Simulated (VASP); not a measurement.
# BN (a cell with a defect) in VASP: notebook, part 2 of 2

VASP 6.6.1.

### 4 Single point, PBE, collinear spin

Input file INCAR:

```
SYSTEM = BN
ALGO = Normal
EDIFF = 1E-6
ENCUT = 520
GGA = PE
GGA_COMPAT = .FALSE.
ISIF = 2
ISMEAR = 0
ISPIN = 2
LASPH = .TRUE.
LCHARG = .FALSE.
LORBIT = 11
LREAL = Auto
LWAVE = .FALSE.
MAGMOM = 0 0.07 0 0.01 0 0 0 0.08 0 0 0.01 0 0.01 0 0.01 0 0.01 0.01 0 0.04 0 0.05 0 0 0.33 0 0.04 0 0.01 0 0.31 0 0.01 0
NBANDS = 95
NELM = 200
NUPDOWN = 2.0
PREC = Accurate
SIGMA = 0.01
```

Input file KPOINTS:

```
Automatic mesh
0
Gamma
  1 1 1
  0.25 0.25 0.25
```

Input file POSCAR:

```
BN
1.0
    7.4650312800      0.0000000000      0.0000000000
   -3.7325156400      6.4649067300      0.0000000000
    0.0000000000      0.0000000000      6.4954828800
B N
17 17
Direct
    0.1139382281      0.2232642284      0.2508248712
    0.2142528217      0.1033119666      0.7508777058
    0.1136194561      0.5558245535      0.2508303499
    0.2271734038      0.4459526608      0.7510145958
    0.1134004628      0.8892238206      0.2506046497
    0.2177223413      0.7717015452      0.7508432790
    0.4475920346      0.2238640357      0.2507494255
    0.5523094923      0.1029414655      0.7514504019
    0.4474414408      0.5560169649      0.2506007975
    0.4471674102      0.8892370046      0.2510363189
    0.5569494692      0.7759447404      0.7515624961
    0.7806825783      0.2232062087      0.2510303820
    0.8875820448      0.1124409928      0.7513948934
    0.7798496939      0.5559652619      0.2506077533
    0.8816650312      0.4461234327      0.7506919250
    0.7803095523      0.8892465202      0.2507182412
    0.8825674824      0.7755153232      0.7501890271
    0.1159290203      0.2223465813      0.7509988418
    0.2245500114      0.1120757953      0.2507522289
    0.1086194678      0.5520795329      0.7508349345
    0.2244397766      0.4453202569      0.2508456968
    0.1121845916      0.8880159344      0.7504159897
    0.2245261640      0.7787482374      0.2508301681
    0.5578126563      0.1121775940      0.2512163988
    0.4429113089      0.5614113294      0.7518088558
    0.5577792240      0.4453940371      0.2504002936
    0.4406994959      0.8875923377      0.7514511660
    0.5579703147      0.7789174107      0.2509536852
    0.7708161849      0.2218029783      0.7516773937
    0.8912925966      0.1122555714      0.2509702783
    0.7824558969      0.5614629097      0.7489963473
    0.8911334734      0.4453758610      0.2507921614
    0.7793223056      0.8936466779      0.7511829847
    0.8912212600      0.7788822745      0.2502190150
```

The run is started by

```
$ cat potpaw_PBE.64/B/POTCAR potpaw_PBE.64/N/POTCAR > POTCAR
$ mpirun -np 1 vasp_std > vasp.out
```

Run time: 5.7 min. Hardware: 1 thread of Intel Xeon 6975P-C (Granite Rapids), shared host; peak memory 0.61 GiB.

It converged, with:

```
Free energy                                           : -289.5891 eV
Pressure                                              : 7.1 GPa
Largest force                                         : 0.365 eV/Å
Net moment                                            : 2.00 μB per cell
Site moments                                          : B +0.00, +0.16, -0.00, +0.01, +0.17 (each value once); N +0.01, +0.04, -0.00, +0.05, +0.00, +0.41, +0.40 (each value once) μB
Valence electrons inside the program's atomic spheres : B 2.21, 1.99, 1.98, 2.20, 2.22, 2.15 (each value once); N 4.02, 4.04, 4.03, 3.87, 4.05, 3.88, 4.06 (each value once)
```

Forces on the atoms (eV/Å):
```
B   -0.183  0.097  0.000
B    0.000 -0.114 -0.001
B   -0.193  0.122  0.000
B    0.196  0.129  0.013
B   -0.170  0.093  0.001
B    0.197 -0.092  0.001
B   -0.178  0.108  0.005
B    0.162 -0.029  0.000
B   -0.180  0.104  0.005
B   -0.174  0.110  0.002
B    0.151 -0.172 -0.007
B   -0.180  0.119 -0.001
B    0.301  0.022 -0.006
B   -0.184  0.108 -0.006
B    0.357  0.036 -0.008
B   -0.179  0.112  0.000
B    0.153  0.010  0.001
N   -0.181 -0.129  0.001
N    0.186 -0.087 -0.003
N   -0.362 -0.046  0.000
N    0.188 -0.100 -0.001
N   -0.135  0.125  0.005
N    0.170 -0.114  0.000
N    0.176 -0.117 -0.006
N    0.124  0.005 -0.004
N    0.189 -0.112  0.006
N   -0.235  0.193 -0.004
N    0.170 -0.104 -0.003
N   -0.255  0.056 -0.007
N    0.169 -0.112 -0.001
N   -0.270 -0.047  0.009
N    0.181 -0.122  0.000
N   -0.187  0.055  0.000
N    0.175 -0.107  0.011
```

Stress tensor (GPa, compression positive):
```
 6.17 -0.56  0.00
-0.56 11.99  0.00
 0.00  0.00  3.01
```

Caveat: the k points lie up to 0.97 Å⁻¹ apart; the total moment is fixed, so each spin has its own Fermi level.

### 5 Single point, PBE, collinear spin

Input file INCAR:

```
PREC = Accurate ; ENCUT = 520
EDIFF = 1E-6 ; ISMEAR = 0
SIGMA = 0.01 ; LREAL = Auto
LASPH = T ; NELM = 200
ALGO = Normal ; ISIF = 2
LWAVE = F ; LCHARG = T
ISPIN = 2 ; MAGMOM = 0 0 0 0.01 0 0 0 0 0 0 0 0 0 0 0.01 0 0 0.01 0 0.03 0 0.02 0 0 0.25 0 0.02 0 0 0 0.27 0 0.01 0
LORBIT = 11 ; NUPDOWN = 1.0
GGA = PE ; LELF = T
LVHAR = T ; NBANDS = 95
NELECT = 137.0 ; GGA_COMPAT = F
```

KPOINTS is that of step 4.

Input file POSCAR:

```
BN
1.0
    7.4650312844      0.0000000000      0.0000000000
   -3.7325156422      6.4649067324      0.0000000000
    0.0000000000      0.0000000000      6.4954828762
B N
17 17
Direct
    0.1142468861      0.2206523910      0.2501626929
    0.2426789368      0.1103182706      0.7483717412
    0.1139135177      0.5534165797      0.2499701184
    0.2308023522      0.4471242613      0.7490991835
    0.1137566707      0.8869979154      0.2500952504
    0.2148083858      0.7709884352      0.7483334398
    0.4476483304      0.2210532775      0.2502362217
    0.5267517709      0.1101116514      0.7487234114
    0.4476635732      0.5535116028      0.2500845681
    0.4475416310      0.8869991382      0.2499480175
    0.5548484343      0.7810191357      0.7497069798
    0.7806692745      0.2205915155      0.2500442018
    0.8883960035      0.1179442069      0.7489093605
    0.7800282749      0.5535081095      0.2503122769
    0.8756144272      0.4463211182      0.7486099892
    0.7805911879      0.8868847179      0.2501895984
    0.8851966673      0.7807375773      0.7483541084
    0.1227449088      0.2221349119      0.7485294164
    0.2247497719      0.1095559771      0.2501373006
    0.1055447426      0.5498575834      0.7484406606
    0.2246793496      0.4428852343      0.2500406112
    0.1114495781      0.8902063028      0.7477396921
    0.2247778012      0.7762924765      0.2499424908
    0.5580191079      0.1096479476      0.2499758283
    0.4474591682      0.5663073935      0.7506671633
    0.5579403585      0.4427481633      0.2503707356
    0.4387499303      0.8906463238      0.7489301049
    0.5582772648      0.7764839910      0.2502365155
    0.7606420357      0.2214951457      0.7490846123
    0.8915426908      0.1098216300      0.2501940959
    0.7790703446      0.5657010834      0.7481096551
    0.8913524772      0.4429266997      0.2499885624
    0.7796064978      0.8983493391      0.7492902228
    0.8914641795      0.7764179373      0.2499692817
```

The run is started by

```
$ cat potpaw_PBE.64/B/POTCAR potpaw_PBE.64/N/POTCAR > POTCAR
$ mpirun -np 1 vasp_std > vasp.out
```

Run time: 5.7 min. Hardware: 1 thread of Intel Xeon 6975P-C (Granite Rapids), shared host; peak memory 0.62 GiB.

It converged, with:

```yaml
Free_energy: -286.8912 eV
Largest_force: 0.316 eV/Å
Net_moment: 1.00 μB per cell
Site_moments: B -0.00, +0.01, +0.00, -0.01 (each value once); N +0.01, -0.00, +0.03, +0.02, +0.33 (each value once) μB
Valence_electrons_inside_the_program's_atomic_spheres: B 2.21, 1.90, 2.19, 2.22, 1.89, 2.20, 2.24, 2.08 (each value once); N 3.94, 4.05, 3.99, 4.03, 3.89, 4.04 (each value once)
```

Forces on the atoms (eV/Å):
```
B   -0.181  0.090 -0.001
B    0.082 -0.001 -0.002
B   -0.208  0.122  0.002
B    0.102 -0.002  0.012
B   -0.166  0.091 -0.007
B    0.219 -0.100  0.004
B   -0.177  0.096 -0.005
B    0.101  0.075  0.010
B   -0.172  0.113  0.005
B   -0.178  0.113  0.007
B    0.271 -0.057 -0.001
B   -0.180  0.112  0.000
B    0.313  0.047  0.003
B   -0.168  0.104 -0.008
B    0.295  0.086 -0.004
B   -0.169  0.113 -0.004
B    0.049 -0.118  0.007
N   -0.251 -0.088  0.010
N    0.179 -0.083 -0.006
N   -0.276 -0.024  0.009
N    0.195 -0.104 -0.005
N    0.001  0.061  0.019
N    0.170 -0.112 -0.006
N    0.182 -0.115 -0.003
N    0.011  0.027 -0.007
N    0.172 -0.111 -0.006
N   -0.221 -0.016  0.000
N    0.160 -0.113 -0.010
N   -0.262 -0.020 -0.007
N    0.166 -0.105 -0.007
N   -0.150  0.083  0.006
N    0.181 -0.113 -0.002
N   -0.250  0.044 -0.004
N    0.161 -0.095  0.003
```

Caveat: the k points lie up to 0.97 Å⁻¹ apart; the cell carries a net charge on a neutralising background, which shifts energy and pressure; the cell is charged against a uniform background, so pressure and absolute levels hang on convention; the total moment is fixed, so each spin has its own Fermi level.
